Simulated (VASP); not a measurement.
SiSnTe2, 4 atoms in the cell. Symmetry: R-3m, No. 166, trigonal system. Conventional cell: a = 4.410 Å, b = 4.410 Å, c = 21.619 Å, α = 90.00°, β = 90.00°, γ = 120.00°. Sn (site symmetry -3m) has 6 Te at 3.09 Å as nearest neighbours. Te (site symmetry 3m) has 3 Sn at 3.09 Å and 3 Si at 3.15 Å as nearest neighbours. Si (site symmetry -3m) is surrounded by 6 Te at 3.15 Å. The cell comes from a database or a generator and needn't be the stable form of this composition. The cell isn't the ideal one: Pb replaced by Si, lengths x 0.963, strained and moved within the space group.

* Program: VASP 6.6.1
* Task: single point
* Functional: PBEsol
* Potentials or basis: VASP PAW PBE potentials, release 64 (Sn_d, Te, Si)
* Cutoff: 520 eV
* k mesh: 6 × 6 × 6
* Occupations: gaussian, width 0.1 eV
* Spin: no spin polarisation
* Dipole correction: no
* Further INCAR settings: ALGO = Normal; EDIFF = 1e-06; NBANDS = 23

Potentials or basis: VASP PAW PBE potentials, release 64 (Sn_d, Te, Si).

Command:

```sh
$ cat potpaw_PBE.64/Sn_d/POTCAR potpaw_PBE.64/Te/POTCAR potpaw_PBE.64/Si/POTCAR > POTCAR
$ mpirun -np 1 vasp_std > vasp.out
```

Hardware: 1 thread of Intel(R) Xeon(R) Platinum 8559C (Emerald Rapids) (shared host).

Estimate the wall time of this run.

It took 3.3 min on 1 thread of Intel(R) Xeon(R) Platinum 8559C (Emerald Rapids), on a shared host, peak memory 0.5 GiB. Counts: scf iterations 12, k points 32.
